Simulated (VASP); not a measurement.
# Cu2SeS with TPSS + D2: from relaxation to properties

Wanted: the relaxed cell of Cu2SeS and its properties. The steps: rough relaxation of the start cell, full relaxation (TPSS + D2), density, ELF and potential (TPSS + D2), band structure (TPSS + D2), total and projected DOS (TPSS + D2) and band structure (TPSS + D2 + SOC). The cell is invented: it takes the structure of a Materials Project entry for CuS (space group 216 there), with some of its atoms replaced by other elements, volume scaled by an estimate. It may not be a known or stable phase. Left out of this account: at least 1 further run (core levels: core levels are not valid at this level).

Program: VASP 6.6.1. Level of theory: TPSS with D2, no spin polarisation; plane waves and PAW (Se, Cu, S). Results are calculated unless marked as measured.

Report form: the programs' logs are mostly left out.

### 1. Starting point

Before any relaxation, the start is as follows. The structure is trigonal, space group R3m (No. 160). Conventional cell: a = 3.687 Å, b = 3.687 Å, c = 18.062 Å, α = 90.00°, β = 90.00°, γ = 120.00°. Nearest to Se lie 4 Cu at 2.26 Å. Nearest to Cu lie 3 S at 2.26 Å and 1 Se at 2.26 Å. Nearest to Cu lie 3 Se at 2.26 Å and 1 S at 2.26 Å. S has 4 Cu at 2.26 Å nearest. It derives from CuS. It takes the structure of a Materials Project entry for CuS (space group 216 there), with some of its atoms replaced by other elements, volume scaled by an estimate. Farther neighbours and most contacts between anions are not listed.

### 2. Rough relaxation of the start cell

The start is only an estimate, so a cheap relaxation brings it near a minimum before any careful run. TPSS is an older meta-GGA. A dispersion term adds the long-range attraction that semilocal functionals lack. D2 adds a pairwise C6 term with fixed coefficients.

INCAR reads:

```
SYSTEM = Cu2SeS
PREC = Normal
ENCUT = 400
EDIFF = 1E-05
NELM = 60
ISMEAR = -1
SIGMA = 0.05
LREAL = .FALSE.
ALGO = Normal
METAGGA = TPSS
IVDW = 10
LASPH = .TRUE.
NBANDS = 23
LORBIT = 11
LWAVE = .FALSE.
LCHARG = .FALSE.
KPAR = 2
IBRION = 2
NSW = 40
ISIF = 3
EDIFFG = -0.04
```

POSCAR reads:

```
Cu2SeS
1.0
    1.8434200000      1.0642990000      6.0205850000
   -1.8434200000      1.0642990000      6.0205850000
    0.0000000000     -2.1285980000      6.0205850000
Se Cu S
1 2 1
Direct
    0.0000000000      0.0000000000      0.0000000000
    0.1250000000      0.1250000000      0.1250000000
    0.6250000000      0.6250000000      0.6250000000
    0.5000000000      0.5000000000      0.5000000000
```

KPOINTS reads:

```
Automatic mesh
0
Gamma
5 5 5
0 0 0
```

PAW data sets: Se, Cu and S (PBE family, release 64).

The run is started by

```
$ mpirun -np 2 vasp_std
```

It took 2.9 min on 2 MPI ranks of Intel Xeon 6975P-C (Granite Rapids), shared host; peak memory 0.38 GiB.

This run has no spin polarisation, although Cu can carry a moment. The k-mesh is coarse for a metal. This relaxation is a rough one on cheap settings, only to bring the start near its minimum. The PAW data sets were made with PBE, which is usual practice but a small mismatch for other functionals. The run keeps the 6 symmetry operations of its start, so it cannot find a distortion of lower symmetry.

The steps of the relaxation:

| step | energy less that of the first step (eV) | largest force (eV/Å) | pressure (GPa) | volume (Å³) |
| --- | --- | --- | --- | --- |
| 1 | 0.0000 | 0.9580 | 0.70 | 70.87 |
| 2 | -0.0692 | 0.5626 | -0.79 | 71.67 |
| 3 | -0.0959 | 0.3788 | -1.97 | 72.51 |
| 4 | -0.1181 | 0.2542 | 1.33 | 70.13 |
| 5 | -0.1190 | 0.2618 | 0.77 | 70.54 |
| 6 | -0.1243 | 0.0651 | 0.22 | 70.86 |
| 7 | -0.1244 | 0.0518 | -0.14 | 70.85 |
| 8 | -0.1244 | 0.0603 | -0.13 | 70.84 |
| 9 | -0.1243 | 0.0350 | 0.48 | 70.71 |
| 10 | -0.1245 | 0.0167 | -0.05 | 70.78 |

| conventional cell, symmetrised | before | after | change |
| --- | --- | --- | --- |
| a (Å) | 3.687 | 3.681 | -0.2 % |
| b (Å) | 3.687 | 3.681 | -0.2 % |
| c (Å) | 18.062 | 18.094 | +0.2 % |
| volume (Å³/atom) | 17.72 | 17.69 | -0.1 % |

The atoms that moved most (Å, as changes of fractional coordinates times the final cell):

| atom | dx | dy | dz | length |
| --- | --- | --- | --- | --- |
| Cu2 | 0.000 | 0.000 | 0.131 | 0.131 |
| Cu3 | 0.000 | 0.000 | -0.127 | 0.127 |
| S4 | 0.000 | 0.000 | -0.045 | 0.045 |
| Se1 | 0.000 | 0.000 | 0.042 | 0.042 |

Final coordinates:

```
Se Cu S
1.0
     1.84053    1.06263    6.03132
    -1.84053    1.06263    6.03132
     0.00000   -2.12526    6.03132
Se Cu S
1 2 1
Cartesian
  0.0000 0.0000 0.0415
  0.0000 0.0000 2.3923
  0.0000 0.0000 11.1815
  0.0000 0.0000 9.0021
```

This step gave:

| Item | Value |
| --- | --- |
| electrons | 34 |
| bands | 23 |
| irreducible k-points | 19 |
| symmetry operations | 6 |
| free energy (TOTEN) | -45.85 eV |
| energy at zero smearing | -45.85 eV |
| Fermi energy | 4.554 eV |
| pressure | -0.04766 GPa |
| metallic, judged on the points sampled | yes |
| SCF cycles over all ionic steps | 79 |

It ends with a largest force of 0.017 eV/Å and a pressure of -0.05 GPa.

### 3. Full relaxation (TPSS + D2)

Properties are meant for the cell that this level of theory prefers, so cell and atoms are relaxed first (ISIF = 3) until forces and stress are small; EDIFFG sets the threshold.

INCAR reads:

```
SYSTEM = Cu2SeS
PREC = Accurate
ENCUT = 400
EDIFF = 1E-06
NELM = 100
ISMEAR = -1
SIGMA = 0.05
LREAL = .FALSE.
ALGO = Normal
METAGGA = TPSS
IVDW = 10
LASPH = .TRUE.
NBANDS = 23
LORBIT = 11
LWAVE = .FALSE.
LCHARG = .FALSE.
KPAR = 2
IBRION = 2
NSW = 60
ISIF = 3
EDIFFG = -0.01
```

POSCAR reads:

```
Cu2SeS
1.0
    1.8405270519      1.0626287558      6.0313240272
   -1.8405270519      1.0626287558      6.0313240272
    0.0000000000     -2.1252575116      6.0313240272
Se Cu S
1 2 1
Direct
    0.0022941103      0.0022941103      0.0022941103
    0.1322145326      0.1322145326      0.1322145326
    0.6179704146      0.6179704146      0.6179704146
    0.4975209425      0.4975209425      0.4975209425
```

KPOINTS reads:

```
Automatic mesh
0
Gamma
7 7 7
0 0 0
```

The run is started by

```
$ mpirun -np 2 vasp_std
```

The job ended after 21 min (2 MPI ranks; peak memory 0.57 GiB).

Relaxation path:

| step | energy less that of the first step (eV) | largest force (eV/Å) | pressure (GPa) | volume (Å³) |
| --- | --- | --- | --- | --- |
| 1 | 0.0000 | 0.0454 | 0.15 | 70.78 |
| 2 | -0.0002 | 0.0193 | -0.12 | 70.94 |
| 3 | -0.0002 | 0.0164 | -0.21 | 70.97 |
| 4 | -0.0004 | 0.0093 | -0.16 | 70.96 |
| 5 | -0.0007 | 0.0250 | -0.23 | 70.94 |
| 6 | -0.0007 | 0.0917 | -0.06 | 70.89 |
| 7 | -0.0008 | 0.0634 | -0.16 | 70.91 |
| 8 | -0.0011 | 0.0306 | 0.03 | 70.80 |
| 9 | -0.0012 | 0.0257 | 0.13 | 70.76 |
| 10 | -0.0013 | 0.0281 | 0.01 | 70.82 |
| 11 | -0.0013 | 0.0293 | -0.09 | 70.84 |
| 12 | -0.0014 | 0.0230 | -0.03 | 70.83 |
| 13 | -0.0014 | 0.0166 | 0.01 | 70.82 |
| 14 | -0.0014 | 0.0054 | -0.01 | 70.83 |

| conventional cell, symmetrised | before | after | change |
| --- | --- | --- | --- |
| a (Å) | 3.681 | 3.663 | -0.5 % |
| b (Å) | 3.681 | 3.663 | -0.5 % |
| c (Å) | 18.094 | 18.285 | +1.1 % |
| volume (Å³/atom) | 17.69 | 17.71 | +0.1 % |

The atoms that moved most (Å, as changes of fractional coordinates times the final cell):

| atom | dx | dy | dz | length |
| --- | --- | --- | --- | --- |
| Cu2 | 0.000 | 0.000 | -0.016 | 0.016 |
| S4 | 0.000 | 0.000 | 0.015 | 0.015 |
| Se1 | 0.000 | 0.000 | 0.013 | 0.013 |
| Cu3 | 0.000 | 0.000 | -0.012 | 0.012 |

The relaxed structure:

```xyz
4
Lattice="1.8315 1.0574 6.0951 -1.8315 1.0574 6.0951 0.0000 -2.1149 6.0951" Properties=species:S:1:pos:R:3 pbc="T T T"
Se    0.0000    0.0000    0.0551
Cu    0.0000    0.0000    2.4012
Cu    0.0000    0.0000   11.2878
S     0.0000    0.0000    9.1127
```

Numbers from this step:

```
irreducible k-points            : 44
free energy (TOTEN)             : -45.81 eV
energy at zero smearing         : -45.80 eV
Fermi energy                    : 4.560 eV
pressure                        : -0.01053 GPa
SCF cycles over all ionic steps : 107
```

It ends with a largest force of 0.005 eV/Å and a pressure of -0.01 GPa.

### 4. Density, ELF and potential (TPSS + D2)

The relaxed cell gets a fresh self-consistent run, on a basis set for its own volume, to fix the density and to check the remaining stress.

INCAR, as its differences from that of step 3:

```diff
@@ -15,7 +15,5 @@
 LWAVE = .FALSE.
-LCHARG = .FALSE.
-KPAR = 2
-IBRION = 2
-NSW = 60
-ISIF = 3
-EDIFFG = -0.01
+LCHARG = .TRUE.
+ISIF = 2
+LELF = .TRUE.
+LVHAR = .TRUE.
```

POSCAR reads:

```
Cu2SeS
1.0
    1.8315261893      1.0574321058      6.0951431611
   -1.8315261893      1.0574321058      6.0951431611
    0.0000000000     -2.1148642116      6.0951431611
Se Cu S
1 2 1
Direct
    0.0030123159      0.0030123159      0.0030123159
    0.1313189986      0.1313189986      0.1313189986
    0.6173115375      0.6173115375      0.6173115375
    0.4983571479      0.4983571479      0.4983571479
```

KPOINTS is that of step 3.

The run is started by

```
$ mpirun -np 2 vasp_std
```

Run time: 3.2 min. Hardware: 2 MPI ranks; peak memory 0.42 GiB.

Numbers from this step:

| Item | Value |
| --- | --- |
| SCF cycles | 17 |
| bands | 24 |
| pressure | 0.02764 GPa |

Valence electrons inside each PAW sphere by angular momentum. Sphere charges, by row:

| atom | s (e) | p (e) | d (e) | tot (e) |
| --- | --- | --- | --- | --- |
| Se1 | 1.449 | 2.356 | 0.065 | 3.87 |
| Cu2 | 0.427 | 0.47 | 9.168 | 10.06 |
| Cu3 | 0.438 | 0.458 | 9.167 | 10.06 |
| S4 | 1.32 | 2.399 | 0 | 3.718 |

Electrostatic potential energy in the ac plane of the conventional cell at fractional y = 0.000, with atoms of Se and Cu and S within 0.2 Å of it. With pseudopotentials it is smooth inside the atoms' cores, unlike the true potential.

Values in eV, 24 rows by 14 columns, each cell a mean:
```
-37 -38 -29 -11  -2   0   1   1   1   0  -4 -17 -34 -38
 -1   0   1   2   2   1   1   0   1   1   2   2   1   0
  5   5   4   4   4   3   3   2   3   3   4   4   5   5
  5   5   4   3   2   0  -1  -2  -1   1   3   4   4   5
  5   4   4   3   1  -1  -3  -3  -2   0   2   3   4   5
  5   5   4   4   3   2   1   1   1   2   3   4   4   5
  5   5   4   4   4   3   2   2   2   3   4   4   4   4
 -1   0   1   2   1  -1  -2  -2  -2   0   1   2   1   0
-40 -35 -23  -9  -1   0  -1  -1  -1   0  -3 -14 -28 -37
-44 -40 -27 -11   0   2   3   3   3   2  -2 -16 -33 -42
-13 -10  -3   1   3   4   4   4   4   4   2   0  -6 -11
-48 -46 -35 -11  -1   2   3   3   3   1  -3 -18 -41 -47
-45 -41 -29  -8  -1   0   0   0   0   0  -3 -14 -35 -43
 -1   0   2   2   3   2   2   1   2   2   3   2   1   0
  5   5   4   4   4   3   2   2   2   3   4   4   5   5
  5   4   4   3   1  -1  -2  -3  -2   0   2   3   4   5
  5   4   4   3   1  -2  -3  -4  -3  -1   1   3   4   4
  5   4   4   3   2   1   0   0   0   1   3   4   4   5
  4   4   4   4   4   3   3   3   3   3   4   4   4   4
-11  -8  -3   1   2   1   0  -1   0   1   1   0  -5  -9
-47 -43 -30 -13  -1   0   0   0   0   0  -4 -20 -36 -45
-32 -28 -17  -5   1   3   4   4   4   2   0  -9 -22 -30
-16 -12  -5   0   2   4   4   5   4   3   1  -2  -8 -14
-31 -41 -42 -18  -2   2   3   3   3   1  -6 -28 -45 -37
```
Columns run along a (3.7 Å; values clipped at the 3rd and 97th percentile), rows up along c (18.3 Å), edges of the conventional cell, whose origin can differ from the input's. Atoms in or near the plane, at fractional coordinates: Se at (0.00, 0.00), Cu at (0.00, 0.13), Cu at (0.00, 0.62), S at (0.00, 0.50).

ELF in the ac plane of the conventional cell at fractional y = 0.000, with atoms of Se and Cu and S within 0.2 Å of it. It is the smooth field of the valence electrons, not physical close to the nuclei.

Values, 24 rows by 14 columns, each cell a mean:
```
0.70 0.76 0.81 0.76 0.59 0.32 0.20 0.17 0.22 0.42 0.67 0.79 0.80 0.73
0.52 0.50 0.43 0.34 0.24 0.18 0.17 0.17 0.17 0.19 0.27 0.37 0.47 0.51
0.05 0.05 0.06 0.10 0.17 0.26 0.31 0.32 0.29 0.22 0.14 0.08 0.05 0.05
0.02 0.04 0.10 0.24 0.41 0.56 0.63 0.65 0.61 0.51 0.35 0.18 0.07 0.03
0.03 0.05 0.12 0.25 0.37 0.42 0.43 0.44 0.43 0.40 0.33 0.20 0.09 0.04
0.02 0.03 0.06 0.12 0.17 0.19 0.20 0.20 0.20 0.19 0.15 0.10 0.05 0.03
0.05 0.05 0.08 0.14 0.23 0.31 0.36 0.38 0.35 0.28 0.19 0.11 0.06 0.05
0.16 0.17 0.20 0.32 0.51 0.65 0.70 0.71 0.69 0.61 0.44 0.27 0.18 0.16
0.06 0.08 0.15 0.22 0.35 0.55 0.64 0.66 0.62 0.48 0.29 0.20 0.12 0.07
0.04 0.06 0.13 0.18 0.18 0.22 0.23 0.24 0.23 0.20 0.18 0.17 0.10 0.05
0.54 0.53 0.49 0.41 0.29 0.14 0.07 0.05 0.09 0.20 0.34 0.45 0.51 0.53
0.56 0.67 0.79 0.78 0.63 0.34 0.17 0.13 0.20 0.45 0.70 0.80 0.76 0.62
0.60 0.72 0.82 0.78 0.56 0.27 0.18 0.16 0.19 0.37 0.66 0.81 0.79 0.67
0.54 0.52 0.45 0.34 0.23 0.17 0.17 0.17 0.17 0.18 0.26 0.38 0.48 0.53
0.05 0.05 0.06 0.11 0.21 0.33 0.40 0.42 0.38 0.29 0.17 0.09 0.05 0.05
0.03 0.05 0.13 0.31 0.51 0.66 0.73 0.74 0.71 0.61 0.44 0.24 0.09 0.04
0.04 0.07 0.15 0.28 0.41 0.47 0.50 0.50 0.49 0.46 0.37 0.23 0.11 0.06
0.03 0.05 0.08 0.14 0.18 0.20 0.20 0.20 0.20 0.19 0.17 0.12 0.06 0.04
0.07 0.07 0.08 0.12 0.18 0.25 0.28 0.29 0.27 0.22 0.15 0.10 0.08 0.07
0.15 0.16 0.17 0.23 0.39 0.56 0.63 0.64 0.61 0.51 0.33 0.20 0.17 0.15
0.01 0.03 0.11 0.20 0.29 0.52 0.62 0.65 0.60 0.43 0.24 0.18 0.07 0.02
0.11 0.13 0.17 0.19 0.18 0.20 0.22 0.23 0.21 0.19 0.18 0.19 0.15 0.12
0.68 0.67 0.63 0.54 0.37 0.18 0.07 0.05 0.09 0.25 0.44 0.58 0.65 0.67
0.61 0.71 0.81 0.81 0.71 0.43 0.20 0.15 0.26 0.55 0.76 0.82 0.78 0.67
```
Columns run along a (3.7 Å), rows up along c (18.3 Å), edges of the conventional cell, whose origin can differ from the input's. Atoms in or near the plane, at fractional coordinates: Se at (0.00, 0.00), Cu at (0.00, 0.13), Cu at (0.00, 0.62), S at (0.00, 0.50).

Valence density in the ac plane of the conventional cell at fractional y = 0.000, with atoms of Se and Cu and S within 0.2 Å of it. It is the smooth field of the valence electrons, not physical close to the nuclei.

Values in e/Å³, 24 rows by 14 columns, each cell a mean:
```
 1  1  1  1  0  0  0  0  0  0  0  1  1  1
 0  0  0  0  0  0  0  0  0  0  0  0  0  0
 0  0  0  0  0  0  0  0  0  0  0  0  0  0
 0  0  0  0  0  0  0  0  0  0  0  0  0  0
 0  0  0  0  0  0  1  1  0  0  0  0  0  0
 0  0  0  0  0  0  0  0  0  0  0  0  0  0
 0  0  0  0  0  0  0  0  0  0  0  0  0  0
 0  0  0  0  0  0  0  0  0  0  0  0  0  0
 8  5  2  1  0  0  0  0  0  0  0  1  3  6
10  7  2  1  0  0  0  0  0  0  0  1  4  8
 1  1  0  0  0  0  0  0  0  0  0  0  1  1
 1  1  1  1  0  0  0  0  0  0  0  1  1  1
 1  1  1  1  0  0  0  0  0  0  0  1  1  1
 0  0  0  0  0  0  0  0  0  0  0  0  0  0
 0  0  0  0  0  0  0  0  0  0  0  0  0  0
 0  0  0  0  0  0  0  0  0  0  0  0  0  0
 0  0  0  0  0  0  0  1  0  0  0  0  0  0
 0  0  0  0  0  0  0  0  0  0  0  0  0  0
 0  0  0  0  0  0  0  0  0  0  0  0  0  0
 1  1  0  0  0  0  0  0  0  0  0  0  0  1
12  8  3  1  0  0  0  0  0  0  0  1  5 10
 5  3  1  0  0  0  0  0  0  0  0  0  2  4
 1  1  0  0  0  0  0  0  0  0  0  0  1  1
 0  1  1  1  0  0  0  0  0  0  0  1  1  0
```
Columns run along a (3.7 Å), rows up along c (18.3 Å), edges of the conventional cell, whose origin can differ from the input's. Atoms in or near the plane, at fractional coordinates: Se at (0.00, 0.00), Cu at (0.00, 0.13), Cu at (0.00, 0.62), S at (0.00, 0.50).

In this run the pressure is 0.03 GPa, small enough to go on; single stress components reach 0.04 GPa.

### 5. Band structure (TPSS + D2)

The mesh alone shows little of the dispersion and can miss band extrema, so KPOINTS_OPT adds a path through the symmetry points after the self-consistent cycle.

INCAR, as its differences from that of step 4:

```diff
@@ -12,8 +12,6 @@
 LASPH = .TRUE.
-NBANDS = 23
+NBANDS = 31
 LORBIT = 11
 LWAVE = .FALSE.
-LCHARG = .TRUE.
-ISIF = 2
-LELF = .TRUE.
-LVHAR = .TRUE.
+LCHARG = .FALSE.
+KPAR = 2
```

POSCAR is that of step 4.

KPOINTS is that of step 4.

KPOINTS_OPT reads:

```
Line mode
16
Line-mode
Reciprocal
  0.00000000   0.00000000   0.00000000 GAMMA
  0.50000000   0.00000000   0.00000000 L

  0.50000000   0.00000000   0.00000000 L
  0.50000000   0.18673198  -0.18673198 B1

  0.81326802   0.50000000   0.18673198 B
  0.50000000   0.50000000   0.50000000 Z

  0.50000000   0.50000000   0.50000000 Z
  0.00000000   0.00000000   0.00000000 GAMMA

  0.00000000   0.00000000   0.00000000 GAMMA
  0.34336599   0.00000000  -0.34336599 X

  0.65663401   0.34336599   0.00000000 Q
  0.50000000   0.50000000   0.00000000 F

  0.50000000   0.50000000   0.00000000 F
  0.65663401   0.65663401   0.18673198 P1

  0.65663401   0.65663401   0.18673198 P1
  0.50000000   0.50000000   0.50000000 Z

  0.50000000   0.00000000   0.00000000 L
  0.81326802   0.34336599   0.34336599 P
```

The run is started by

```
$ mpirun -np 2 vasp_std
```

Elapsed: 8.3 min, on 2 MPI ranks; peak memory 0.65 GiB.

Spin-orbit coupling is off here; it would split degenerate levels.

Numbers from this step:

* SCF cycles: 16
* bands: 31
* pressure: 0.05609 GPa

The electronic bands at the labelled points (eV, zero at the Fermi level; # counts the bands kept in this run):

| point | #12 | #13 | #14 | #15 | #16 | #17 | #18 | #19 |
| --- | --- | --- | --- | --- | --- | --- | --- | --- |
| Γ | 0.18 | 0.18 | 1.22 | 1.39 | 1.39 | 3.44 | 4.77 | 7.19 |
| 0.47 of the way | -1.48 | -0.60 | -0.36 | 0.46 | 0.54 | 5.16 | 5.71 | 6.45 |
| L | -2.32 | -1.41 | -1.20 | -0.95 | -0.53 | 5.11 | 5.25 | 6.75 |
| 0.47 of the way | -2.17 | -1.84 | -1.74 | -1.00 | -0.69 | 6.13 | 6.45 | 7.01 |
| B1 | -2.34 | -1.82 | -1.63 | -0.98 | -0.66 | 5.09 | 5.45 | 7.39 |
| jump to B | -2.34 | -1.82 | -1.63 | -0.98 | -0.66 | 5.09 | 5.45 | 7.39 |
| 0.47 of the way | -1.63 | -1.20 | -0.81 | -0.33 | -0.09 | 5.34 | 5.80 | 6.65 |
| Z | -1.09 | 0.66 | 0.66 | 0.85 | 0.85 | 4.68 | 5.04 | 7.49 |
| 0.53 of the way | 0.28 | 0.32 | 0.32 | 1.22 | 1.22 | 4.19 | 4.83 | 7.15 |
| Γ | 0.18 | 0.18 | 1.22 | 1.39 | 1.39 | 3.44 | 4.77 | 7.19 |
| 0.53 of the way | -1.92 | -1.26 | -1.07 | -0.65 | 0.67 | 5.87 | 6.42 | 7.18 |
| X | -2.26 | -1.98 | -1.60 | -0.99 | -0.67 | 4.95 | 6.24 | 6.72 |
| jump to Q | -2.26 | -1.98 | -1.60 | -0.99 | -0.67 | 4.95 | 6.24 | 6.72 |
| 0.47 of the way | -2.45 | -1.82 | -1.39 | -0.65 | -0.19 | 4.32 | 5.49 | 6.20 |
| F | -2.38 | -1.65 | -1.62 | 0.11 | 0.18 | 3.86 | 4.49 | 5.07 |
| 0.47 of the way | -2.35 | -1.64 | -1.58 | 0.01 | 0.16 | 3.91 | 4.60 | 5.11 |
| P1 | -2.25 | -1.60 | -1.47 | -0.30 | 0.06 | 4.08 | 4.96 | 5.25 |
| 0.47 of the way | -1.41 | -0.96 | -0.57 | -0.50 | 0.55 | 4.93 | 5.90 | 6.05 |
| Z | -1.09 | 0.66 | 0.66 | 0.85 | 0.85 | 4.68 | 5.04 | 7.49 |
| jump to L | -2.32 | -1.41 | -1.20 | -0.95 | -0.53 | 5.11 | 5.25 | 6.75 |
| 0.47 of the way | -2.29 | -1.54 | -1.17 | -0.88 | -0.29 | 4.69 | 5.47 | 6.01 |
| P | -2.25 | -1.60 | -1.47 | -0.30 | 0.06 | 4.08 | 4.96 | 5.25 |

Of the projections kept (Se, Cu, S), the largest for each band there, as a share of the weight inside these atoms' spheres; weight between the spheres isn't counted:

| point | #12 | #13 | #14 | #15 | #16 | #17 | #18 | #19 |
| --- | --- | --- | --- | --- | --- | --- | --- | --- |
| Γ | Cu 0.53 | Cu 0.53 | Cu 0.49 | Cu 0.46 | Cu 0.46 | Cu 0.41 | Cu 0.62 | Cu 0.77 |
| L | Cu 0.94 | Cu 0.79 | Cu 0.81 | Cu 0.67 | Cu 0.56 | Cu 0.81 | Cu 0.58 | Cu 0.45 |
| B1 | Cu 0.97 | Cu 0.88 | Cu 0.84 | Cu 0.68 | Cu 0.65 | Cu 0.66 | Cu 0.70 | Cu 0.46 |
| B | Cu 0.97 | Cu 0.88 | Cu 0.84 | Cu 0.68 | Cu 0.65 | Cu 0.66 | Cu 0.70 | Cu 0.46 |
| Z | Cu 0.82 | Cu 0.57 | Cu 0.57 | Se 0.56 | Se 0.56 | Cu 0.60 | Se 0.46 | S 0.40 |
| Γ | Cu 0.53 | Cu 0.53 | Cu 0.49 | Cu 0.46 | Cu 0.46 | Cu 0.41 | Cu 0.62 | Cu 0.77 |

There is no gap at this level.

(Part 1 of 2 ends here.)

[Lines on the potential files, build, host, timing and source positions are cut from VASP's logs without a mark.]

[Logs are printed without paths, hosts, clocks, repeated set-up lines and the standing remarks that a program may print on its own settings, such as how far it seeks lower states.]

[Hosts, paths, dates, database ids (printed as entryN), source tags and the programs' standing remarks are cut or masked in the printed files.]

[A measured line is paired with the nearest computed mode of its activity, which favours agreement.]

[In band tables of VASP the shares of atoms and orbitals are scaled to a sum of 1 inside the atoms' spheres.]
